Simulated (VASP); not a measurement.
# MnO (Manganosite) (R-3m) in VASP: single point with PBEsol+U

Aim: the single point of MnO (Manganosite) with PBEsol+U.

All numbers are computed with VASP 6.6.1; they aren't measurements. Logs are shortened: lines on timing, memory, paths and dates and some standing lists are left out, and cuts for length are marked.

## (1) The cell of the first run

Symmetry: R-3m, No. 166, trigonal system. Conventional cell: a = 3.167 Å, b = 3.167 Å, c = 7.591 Å, α = 90.00°, β = 90.00°, γ = 120.00°. Within 2.9 Å of Mn (site symmetry -3m) lie 6 O at 2.22 Å. O (site symmetry -3m) has 6 Mn at 2.22 Å within 2.9 Å.

## (2) Single point, PBEsol+U, collinear spin, antiferromagnetic start

Contents of INCAR:

```
SYSTEM = MnO
ALGO = Normal
EDIFF = 1E-7
ENCUT = 520
GGA = PS
ISIF = 2
ISMEAR = 0
ISPIN = 2
LASPH = .TRUE.
LCHARG = .FALSE.
LDAU = .TRUE.
LDAUJ = 0 0
LDAUL = 2 -1
LDAUPRINT = 1
LDAUTYPE = 2
LDAUU = 3.9 0
LMAXMIX = 4
LORBIT = 11
LREAL = .FALSE.
LWAVE = .FALSE.
MAGMOM = 4 -4 0 0
NBANDS = 31
NELM = 150
PREC = Accurate
SIGMA = 0.02
```

Contents of KPOINTS:

```
k-points
0
G
  9 9 9
  0 0 0
```

Contents of POSCAR:

```
MnO
1.0
    0.0642140145      4.4145489225      4.4145489225
    2.2393814685      0.0000000000      2.2393814685
    2.2393814685      2.2393814685      0.0000000000
Mn O
2 2
Direct
    0.0000000000      0.0000000000      0.0000000000
    0.5000000000      0.0000000000      0.0000000000
    0.2500000016      0.4999999990      0.4999999990
    0.7499999984      0.5000000010      0.5000000010
```

Potentials or basis: VASP PAW PBE potentials, release 64 (Mn_pv, O).

Run with:

```console
> cat potpaw_PBE.64/Mn_pv/POTCAR potpaw_PBE.64/O/POTCAR > POTCAR
> mpirun -np 1 vasp_std > vasp.out
```

OUTCAR:

```text
SYSTEM = MnO
   EDIFF = 1E-7
   ENCUT = 520
   GGA = PS
   ISIF = 2
   ISMEAR = 0
   ISPIN = 2
   LASPH = .TRUE.
   LORBIT = 11
   LREAL = .FALSE.
   NELM = 150
   PREC = Accurate

 ion  position               nearest neighbor table
   1  0.000  0.000  0.000-   4 2.22   3 2.22   4 2.22   3 2.22   3 2.22   4 2.22   2 3.12   2 3.12
                             2 3.12   2 3.12   2 3.12   2 3.12
   2  0.500  0.000  0.000-   4 2.22   4 2.22   3 2.22   3 2.22   3 2.22   4 2.22   1 3.12   1 3.12
                             1 3.12   1 3.12   1 3.12   1 3.12
   3  0.250  0.500  0.500-   2 2.22   2 2.22   2 2.22   1 2.22   1 2.22   1 2.22
   4  0.750  0.500  0.500-   2 2.22   2 2.22   2 2.22   1 2.22   1 2.22   1 2.22

  LATTYP: Found a trigonal (rhomboedric) cell.
 ALAT       =     5.3806086175
 COS(alpha) =     0.8267818666

  Lattice vectors:

 A1 = (   2.1751674540,  -2.1751674540,  -4.4145489225)
 A2 = (   4.4145489225,  -2.1751674540,  -2.1751674540)
 A3 = (   2.1751674540,  -4.4145489225,  -2.1751674540)

Analysis of symmetry for initial positions (statically):
=====================================================================
 Subroutine PRICEL returns following result:

  LATTYP: Found a trigonal (rhomboedric) cell.
 ALAT       =     3.1217225941
 COS(alpha) =     0.4854026510
[... 12 lines left out ...]
 Subroutine GETGRP returns: Found 12 space group operations
 (whereof 12 operations were pure point group operations)
 out of a pool of 12 trial point group operations.

The static configuration has the point symmetry D_3d.

Analysis of symmetry for dynamics (positions and initial velocities):
=====================================================================
 Subroutine PRICEL returns following result:

  LATTYP: Found a trigonal (rhomboedric) cell.
 ALAT       =     3.1217225941
 COS(alpha) =     0.4854026510
[... 12 lines left out ...]
 Subroutine GETGRP returns: Found 12 space group operations
 (whereof 12 operations were pure point group operations)
 out of a pool of 12 trial point group operations.

The dynamic configuration has the point symmetry D_3d.

Analysis of structural, dynamic, and magnetic symmetry:
=====================================================================
 Subroutine PRICEL returns following result:

  LATTYP: Found a trigonal (rhomboedric) cell.
 ALAT       =     3.1217225941
 COS(alpha) =     0.4854026510
[... 12 lines left out ...]
 Subroutine GETGRP returns: Found 12 space group operations
 (whereof 12 operations were pure point group operations)
 out of a pool of 12 trial point group operations.

The overall configuration has the point symmetry D_3d.

 Subroutine INISYM returns: Found 12 space group operations
 (whereof 12 operations are pure point group operations),
 and found     2 'primitive' translations

----------------------------------------------------------------------------------------

                                     Primitive cell

  volume of cell :      21.9772

  direct lattice vectors                    reciprocal lattice vectors
    -2.207274461  2.207274461 -0.032107007    -0.224911722  0.224911722 -0.221640156
    -2.207274461 -0.032107007  2.207274461    -0.224911722 -0.221640156  0.224911722
     0.032107007  2.207274461  2.207274461     0.221640156  0.224911722  0.224911722

  length of vectors
     3.121722594  3.121722594  3.121722594     0.387678893  0.387678893  0.387678893

  position of ions in fractional coordinates (direct lattice)
[... 146 lines left out ...]
  o =  0.0215  v =  0.0000  0.0000  0.0000  0.0000  0.0000 -0.0246  0.6940 -0.0011  0.7186 -0.0378      0.0000  0.0000  0.0000  0.0000  0.0000  0.0000  0.0000  0.0000  0.0000  0.0000
  o =  0.0215  v =  0.0000  0.0000  0.0000  0.0000  0.0000  0.8155  0.4291  0.0378 -0.3865 -0.0011      0.0000  0.0000  0.0000  0.0000  0.0000  0.0000  0.0000  0.0000  0.0000  0.0000
  o =  0.0817  v =  0.0000  0.0000  0.0000  0.0000  0.0000  0.0306  0.0121 -0.9920 -0.0185 -0.1205      0.0000  0.0000  0.0000  0.0000  0.0000  0.0000  0.0000  0.0000  0.0000  0.0000
  o =  0.0817  v =  0.0000  0.0000  0.0000  0.0000  0.0000 -0.0037 -0.0284  0.1205 -0.0247 -0.9920      0.0000  0.0000  0.0000  0.0000  0.0000  0.0000  0.0000  0.0000  0.0000  0.0000
  o =  0.9342  v =  0.5774 -0.5774 -0.0000  0.5774 -0.0000  0.0000  0.0000  0.0000  0.0000  0.0000      0.0000  0.0000  0.0000  0.0000  0.0000  0.0000  0.0000  0.0000  0.0000  0.0000
  o =  0.9346  v = -0.7707 -0.6188  0.0071  0.1519 -0.0025  0.0000  0.0000  0.0000  0.0000  0.0000      0.0000  0.0000  0.0000  0.0000  0.0000  0.0000  0.0000  0.0000  0.0000  0.0000
  o =  0.9346  v = -0.2695  0.5327  0.0025  0.8022  0.0071  0.0000  0.0000  0.0000  0.0000  0.0000      0.0000  0.0000  0.0000  0.0000  0.0000  0.0000  0.0000  0.0000  0.0000  0.0000
  o =  0.9748  v =  0.0061  0.0031  1.0000 -0.0031  0.0000  0.0000  0.0000  0.0000  0.0000  0.0000      0.0000  0.0000  0.0000  0.0000  0.0000  0.0000  0.0000  0.0000  0.0000  0.0000
  o =  0.9748  v =  0.0000 -0.0053 -0.0000 -0.0053  1.0000  0.0000  0.0000  0.0000  0.0000  0.0000      0.0000  0.0000  0.0000  0.0000  0.0000  0.0000  0.0000  0.0000  0.0000  0.0000

atom =   2  type =  1  l = 2

 onsite density matrix

spin component  1

  0.0214  0.0002 -0.0019 -0.0002  0.0000
  0.0002  0.0214 -0.0009  0.0002  0.0016
 -0.0019 -0.0009  0.0816  0.0009 -0.0000
 -0.0002  0.0002  0.0009  0.0214  0.0016
  0.0000  0.0016 -0.0000  0.0016  0.0816

spin component  2

  0.9345  0.0001  0.0002 -0.0001  0.0000
  0.0001  0.9345  0.0001  0.0001 -0.0002
  0.0002  0.0001  0.9748 -0.0001  0.0000
 -0.0001  0.0001 -0.0001  0.9345 -0.0002
  0.0000 -0.0002  0.0000 -0.0002  0.9748

 occupancies and eigenvectors

  o =  0.0210  v = -0.5774  0.5774  0.0000 -0.5774 -0.0000  0.0000  0.0000  0.0000  0.0000  0.0000      0.0000  0.0000  0.0000  0.0000  0.0000  0.0000  0.0000  0.0000  0.0000  0.0000
  o =  0.0215  v = -0.0434  0.6839 -0.0020  0.7273 -0.0377  0.0000  0.0000  0.0000  0.0000  0.0000      0.0000  0.0000  0.0000  0.0000  0.0000  0.0000  0.0000  0.0000  0.0000  0.0000
  o =  0.0215  v =  0.8148  0.4450  0.0377 -0.3698 -0.0020  0.0000  0.0000  0.0000  0.0000  0.0000      0.0000  0.0000  0.0000  0.0000  0.0000  0.0000  0.0000  0.0000  0.0000  0.0000
  o =  0.0817  v = -0.0027  0.0253  0.0878  0.0280  0.9954  0.0000  0.0000  0.0000  0.0000  0.0000      0.0000  0.0000  0.0000  0.0000  0.0000  0.0000  0.0000  0.0000  0.0000  0.0000
  o =  0.0817  v =  0.0307  0.0177 -0.9954 -0.0130  0.0878  0.0000  0.0000  0.0000  0.0000  0.0000      0.0000  0.0000  0.0000  0.0000  0.0000  0.0000  0.0000  0.0000  0.0000  0.0000
  o =  0.9342  v =  0.0000  0.0000  0.0000  0.0000  0.0000  0.5774 -0.5774 -0.0000  0.5774 -0.0000      0.0000  0.0000  0.0000  0.0000  0.0000  0.0000  0.0000  0.0000  0.0000  0.0000
  o =  0.9346  v =  0.0000  0.0000  0.0000  0.0000  0.0000 -0.7903 -0.5728  0.0072  0.2175 -0.0019      0.0000  0.0000  0.0000  0.0000  0.0000  0.0000  0.0000  0.0000  0.0000  0.0000
  o =  0.9346  v =  0.0000  0.0000  0.0000  0.0000  0.0000 -0.2052  0.5818  0.0019  0.7870  0.0072      0.0000  0.0000  0.0000  0.0000  0.0000  0.0000  0.0000  0.0000  0.0000  0.0000
  o =  0.9748  v =  0.0000  0.0000  0.0000  0.0000  0.0000  0.0061  0.0031  1.0000 -0.0031  0.0000      0.0000  0.0000  0.0000  0.0000  0.0000  0.0000  0.0000  0.0000  0.0000  0.0000
  o =  0.9748  v =  0.0000  0.0000  0.0000  0.0000  0.0000  0.0000 -0.0053 -0.0000 -0.0053  1.0000      0.0000  0.0000  0.0000  0.0000  0.0000  0.0000  0.0000  0.0000  0.0000  0.0000

 number of electron      37.9999980 magnetization       0.0000000

 Free energy of the ion-electron system (eV)
  ---------------------------------------------------
  ext. energy  EPLUGINS =         0.00000000
  ---------------------------------------------------
  free energy    TOTEN  =       -32.64218500 eV

  energy without entropy =      -32.64218500  energy(sigma->0) =      -32.64218500

 E-fermi :   6.0890     XC(G=0): -12.0520

 val. band max:        5.8393204885   @ k =   0.4444   0.0000   0.0000
 cond. band min:       7.5101749978   @ k =   0.0000   0.0000   0.0000
 fundamental gap:      1.6708545093
 Fermi energy:         6.0889722715

 spin component 1

 k-point     1 :       0.0000    0.0000    0.0000
  band No.  band energies     occupation
      1     -42.8747      1.00000
      2     -42.8266      1.00000
      3     -42.8266      1.00000
      4     -38.0246      1.00000
      5     -37.9765      1.00000
      6     -37.9765      1.00000
[... 1625 lines left out ...]
     30      20.3969      0.00000
     31      21.1830      0.00000

 [... further k-points ...]

------------------------ aborting loop because EDIFF is reached ----------------------------------------

  FORCE on cell =-STRESS in cart. coord.  units (eV):
  Direction    XX          YY          ZZ          XY          YZ          ZX
  --------------------------------------------------------------------------------------
  -------------------------------------------------------------------------------------
  Total       -0.4438477     -0.4438477     -0.4438477      0.0022564     -0.0022564      0.0022564
  in kB      -16.1786498    -16.1786498    -16.1786498      0.0822465     -0.0822465      0.0822465
  external PRESSURE =     -16.1786498 kB  Pullay stress =       0.0000000 kB

 VOLUME and BASIS-vectors are now :
 -----------------------------------------------------------------------------
  energy-cutoff  :      520.00
  volume of cell :       43.95
      direct lattice vectors                 reciprocal lattice vectors
     0.064214014  4.414548922  4.414548922    -0.114091643  0.114091643  0.114091643
     2.239381468  0.000000000  2.239381468     0.224911722 -0.224911722  0.221640156
     2.239381468  2.239381468  0.000000000     0.224911722  0.221640156 -0.224911722

 POSITION                                       TOTAL-FORCE (eV/Angst)
 -----------------------------------------------------------------------------------
      0.00000      0.00000      0.00000        -0.000000      0.000000     -0.000000
      0.03211      2.20727      2.20727        -0.000000     -0.000000     -0.000000
      2.25543      2.22333      2.22333        -0.000000      0.000000      0.000000
      2.28754      4.43060      4.43060         0.000000     -0.000000     -0.000000
 -----------------------------------------------------------------------------------
    total drift:                                0.000000      0.000000      0.000000

  FREE ENERGIE OF THE ION-ELECTRON SYSTEM (eV)
  ---------------------------------------------------
  free  energy   TOTEN  =       -32.6421850029 eV

  energy  without entropy=      -32.6421850029  energy(sigma->0) =      -32.64218500

 total charge

# of ion       s       p       d       tot
------------------------------------------
    1        0.209   6.186   4.960  11.354
    2        0.209   6.186   4.960  11.354
    3        1.551   3.429   0.000   4.979
    4        1.551   3.429   0.000   4.979
--------------------------------------------------
tot          3.519  19.228   9.920  32.667

 magnetization (x)

# of ion       s       p       d       tot
------------------------------------------
    1        0.019   0.021   4.516   4.556
    2       -0.019  -0.021  -4.516  -4.556
    3        0.000   0.000   0.000   0.000
    4        0.000   0.000   0.000   0.000
--------------------------------------------------
tot          0.000   0.000   0.000   0.000
```

Run time: 3.1 min. Hardware: 1 thread of Intel Xeon Platinum 8375C at 2.90GHz (Ice Lake), shared host; peak memory 0.3 GiB.

Results:

| Quantity | Value |
| --- | --- |
| Free energy | -32.6422 eV |
| Pressure | -1.6 GPa |
| Band gap on the k mesh | 1.67 eV |
| Net moment | 0.00 μB per cell |
| Site moments | Mn +4.56, -4.56; O +0.00 μB |
| Valence electrons inside the program's atomic spheres | Mn 11.35; O 4.98 |

Eigenvalues of the final occupation matrices:
```csv
site,spin,trace,eigenvalues
site 1 d,1,4.75,0.93 0.93 0.93 0.97 0.97
site 1 d,2,0.23,0.02 0.02 0.02 0.08 0.08
site 2 d,1,0.23,0.02 0.02 0.02 0.08 0.08
site 2 d,2,4.75,0.93 0.93 0.93 0.97 0.97
```

Caveat: the PAW data sets were made with another functional, which shifts forces and pressure a little.
